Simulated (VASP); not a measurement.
Set up this calculation in VASP 6.6.1, as the native input.

| Property | Result |
| --- | --- |
| Task | optics panel |
| Functional | PBE |
| Potentials or basis | VASP PAW PBE potentials, release 64 (Si) |
| Cutoff | 290 eV |
| k mesh | 8 × 8 × 4 |
| Occupations | gaussian, width 0.02 eV |
| Spin | no spin polarisation |
| Window | 12 |
| Panel | forms and broadenings of the independent-particle spectrum |

The system is Si.

```
CELL_PARAMETERS angstrom
3.83132 0.00000 0.00000
-1.91566 3.31802 0.00000
0.00000 0.00000 6.33262
ATOMIC_POSITIONS crystal
Si 0.66667 0.33333 0.93699
Si 0.33333 0.66667 0.43699
Si 0.66667 0.33333 0.56301
Si 0.33333 0.66667 0.06301
```

This isn't the form of Si at room conditions, which is diamond.

The input as run:

POSCAR

```
Si
1.0
    3.8313174605      0.0000000000      0.0000000000
   -1.9156587303      3.3180182508      0.0000000000
    0.0000000000      0.0000000000      6.3326220002
Si
4
Direct
    0.6666666667      0.3333333333      0.9369905000
    0.3333333333      0.6666666667      0.4369905000
    0.6666666667      0.3333333333      0.5630095000
    0.3333333333      0.6666666667      0.0630095000
```

INCAR.step1

```
SYSTEM = Si
PREC = Accurate
ENCUT = 290
ISMEAR = 0
SIGMA = 0.02
EDIFF = 1E-8
LASPH = .TRUE.
KPAR = 4
LWAVE = .FALSE.
LCHARG = .FALSE.
LEPSILON = .TRUE.
```

INCAR.step2

```
SYSTEM = Si
PREC = Accurate
ENCUT = 290
ISMEAR = 0
SIGMA = 0.02
EDIFF = 1E-8
LASPH = .TRUE.
KPAR = 4
LWAVE = .TRUE.
LCHARG = .FALSE.
NBANDS = 56
```

INCAR.step3

```
SYSTEM = Si
PREC = Accurate
ENCUT = 290
ISMEAR = 0
SIGMA = 0.02
EDIFF = 1E-7
LASPH = .TRUE.
KPAR = 4
LWAVE = .FALSE.
LCHARG = .FALSE.
LOPTICS = .TRUE.
NBANDS = 56
NEDOS = 2000
CSHIFT = 0.1
ALGO = None
NELM = 1
ISTART = 1
```

INCAR.step4

```
SYSTEM = Si
PREC = Accurate
ENCUT = 290
ISMEAR = 0
SIGMA = 0.02
EDIFF = 1E-7
LASPH = .TRUE.
KPAR = 4
LWAVE = .FALSE.
LCHARG = .FALSE.
LOPTICS = .TRUE.
NBANDS = 56
NEDOS = 2000
CSHIFT = 0.1
ALGO = None
NELM = 1
ISTART = 1
LNABLA = .TRUE.
```

INCAR.step5

```
SYSTEM = Si
PREC = Accurate
ENCUT = 290
ISMEAR = 0
SIGMA = 0.02
EDIFF = 1E-7
LASPH = .TRUE.
KPAR = 4
LWAVE = .FALSE.
LCHARG = .FALSE.
LOPTICS = .TRUE.
NBANDS = 56
NEDOS = 2000
CSHIFT = 0.1
ALGO = None
NELM = 1
ISTART = 1
LPEAD = .TRUE.
IPEAD = 2
```

INCAR.step6

```
SYSTEM = Si
PREC = Accurate
ENCUT = 290
ISMEAR = 0
SIGMA = 0.02
EDIFF = 1E-7
LASPH = .TRUE.
KPAR = 4
LWAVE = .FALSE.
LCHARG = .FALSE.
LOPTICS = .TRUE.
NBANDS = 56
NEDOS = 2000
CSHIFT = 0.1
ALGO = None
NELM = 1
ISTART = 1
LPEAD = .TRUE.
IPEAD = 1
```

INCAR.step7

```
SYSTEM = Si
PREC = Accurate
ENCUT = 290
ISMEAR = 0
SIGMA = 0.02
EDIFF = 1E-7
LASPH = .TRUE.
KPAR = 4
LWAVE = .FALSE.
LCHARG = .FALSE.
LOPTICS = .TRUE.
NBANDS = 56
NEDOS = 2000
CSHIFT = 0.1
ALGO = None
NELM = 1
ISTART = 1
LPEAD = .TRUE.
IPEAD = 4
```

INCAR.step8

```
SYSTEM = Si
PREC = Accurate
ENCUT = 290
ISMEAR = 0
SIGMA = 0.02
EDIFF = 1E-7
LASPH = .TRUE.
KPAR = 4
LWAVE = .FALSE.
LCHARG = .FALSE.
LOPTICS = .TRUE.
NBANDS = 56
NEDOS = 2000
CSHIFT = 0.5
ALGO = None
NELM = 1
ISTART = 1
```

INCAR.step9

```
SYSTEM = Si
PREC = Accurate
ENCUT = 290
ISMEAR = 0
SIGMA = 0.02
EDIFF = 1E-7
LASPH = .TRUE.
KPAR = 4
LWAVE = .FALSE.
LCHARG = .FALSE.
LOPTICS = .TRUE.
NBANDS = 56
NEDOS = 2000
CSHIFT = 0.01
ALGO = None
NELM = 1
ISTART = 1
```

INCAR.step10

```
SYSTEM = Si
PREC = Accurate
ENCUT = 290
ISMEAR = 0
SIGMA = 0.02
EDIFF = 1E-7
LASPH = .TRUE.
KPAR = 4
LWAVE = .FALSE.
LCHARG = .FALSE.
LOPTICS = .TRUE.
NBANDS = 56
NEDOS = 2000
CSHIFT = 0.03
ALGO = None
NELM = 1
ISTART = 1
```

INCAR.step11

```
SYSTEM = Si
PREC = Accurate
ENCUT = 290
ISMEAR = -5
SIGMA = 0.02
EDIFF = 1E-7
LASPH = .TRUE.
KPAR = 4
LWAVE = .FALSE.
LCHARG = .FALSE.
LOPTICS = .TRUE.
NBANDS = 56
NEDOS = 2000
CSHIFT = 0.1
ALGO = None
NELM = 1
ISTART = 1
```

INCAR.step12

```
SYSTEM = Si
PREC = Accurate
ENCUT = 290
ISMEAR = 0
SIGMA = 0.2
EDIFF = 1E-7
LASPH = .TRUE.
KPAR = 4
LWAVE = .FALSE.
LCHARG = .FALSE.
LOPTICS = .TRUE.
NBANDS = 56
NEDOS = 2000
CSHIFT = 0.1
ALGO = None
NELM = 1
ISTART = 1
```

INCAR.step13

```
SYSTEM = Si
PREC = Accurate
ENCUT = 290
ISMEAR = 0
SIGMA = 0.02
EDIFF = 1E-7
LASPH = .TRUE.
KPAR = 4
LWAVE = .FALSE.
LCHARG = .FALSE.
LOPTICS = .TRUE.
NBANDS = 56
NEDOS = 2000
CSHIFT = 0.1
ALGO = None
NELM = 1
ISTART = 1
OMEGAMAX = 12
```

INCAR.step14

```
SYSTEM = Si
PREC = Accurate
ENCUT = 290
ISMEAR = 0
SIGMA = 0.02
EDIFF = 1E-7
LASPH = .TRUE.
KPAR = 4
LWAVE = .FALSE.
LCHARG = .FALSE.
LOPTICS = .TRUE.
NBANDS = 56
NEDOS = 2000
CSHIFT = 0.1
ALGO = None
NELM = 1
ISTART = 1
OMEGAMAX = 60
```

KPOINTS

```
k-points
0
Gamma
  8 8 4
```

Potentials or basis: VASP PAW PBE potentials, release 64 (Si).

Launch:

```bash
$ cat potpaw_PBE.64/Si/POTCAR > POTCAR
$ cp INCAR.step1 INCAR
$ mpirun -np 4 vasp_std > vasp.out
$ rm WAVECAR CHG
$ cp INCAR.step2 INCAR
$ mpirun -np 4 vasp_std > vasp.out
$ cp INCAR.step3 INCAR
$ mpirun -np 4 vasp_std > vasp.out
$ cp INCAR.step4 INCAR
$ mpirun -np 4 vasp_std > vasp.out
$ cp INCAR.step5 INCAR
$ mpirun -np 4 vasp_std > vasp.out
$ cp INCAR.step6 INCAR
$ mpirun -np 4 vasp_std > vasp.out
$ cp INCAR.step7 INCAR
$ mpirun -np 4 vasp_std > vasp.out
$ cp INCAR.step8 INCAR
$ mpirun -np 4 vasp_std > vasp.out
$ cp INCAR.step9 INCAR
$ mpirun -np 4 vasp_std > vasp.out
$ cp INCAR.step10 INCAR
$ mpirun -np 4 vasp_std > vasp.out
$ cp INCAR.step11 INCAR
$ mpirun -np 4 vasp_std > vasp.out
$ cp INCAR.step12 INCAR
$ mpirun -np 4 vasp_std > vasp.out
$ cp INCAR.step13 INCAR
$ mpirun -np 4 vasp_std > vasp.out
$ cp INCAR.step14 INCAR
$ mpirun -np 4 vasp_std > vasp.out
```

Results of the run:

The band gap on the k mesh is 0.42 eV, indirect (least direct gap 1.03 eV).

Run time: 2.7 min on 4 MPI ranks on Intel(R) Xeon(R) Platinum 8124M CPU @ 3.00GHz (Skylake/Cascade Lake), with other jobs on the host, peak memory 0.19 GiB a rank.
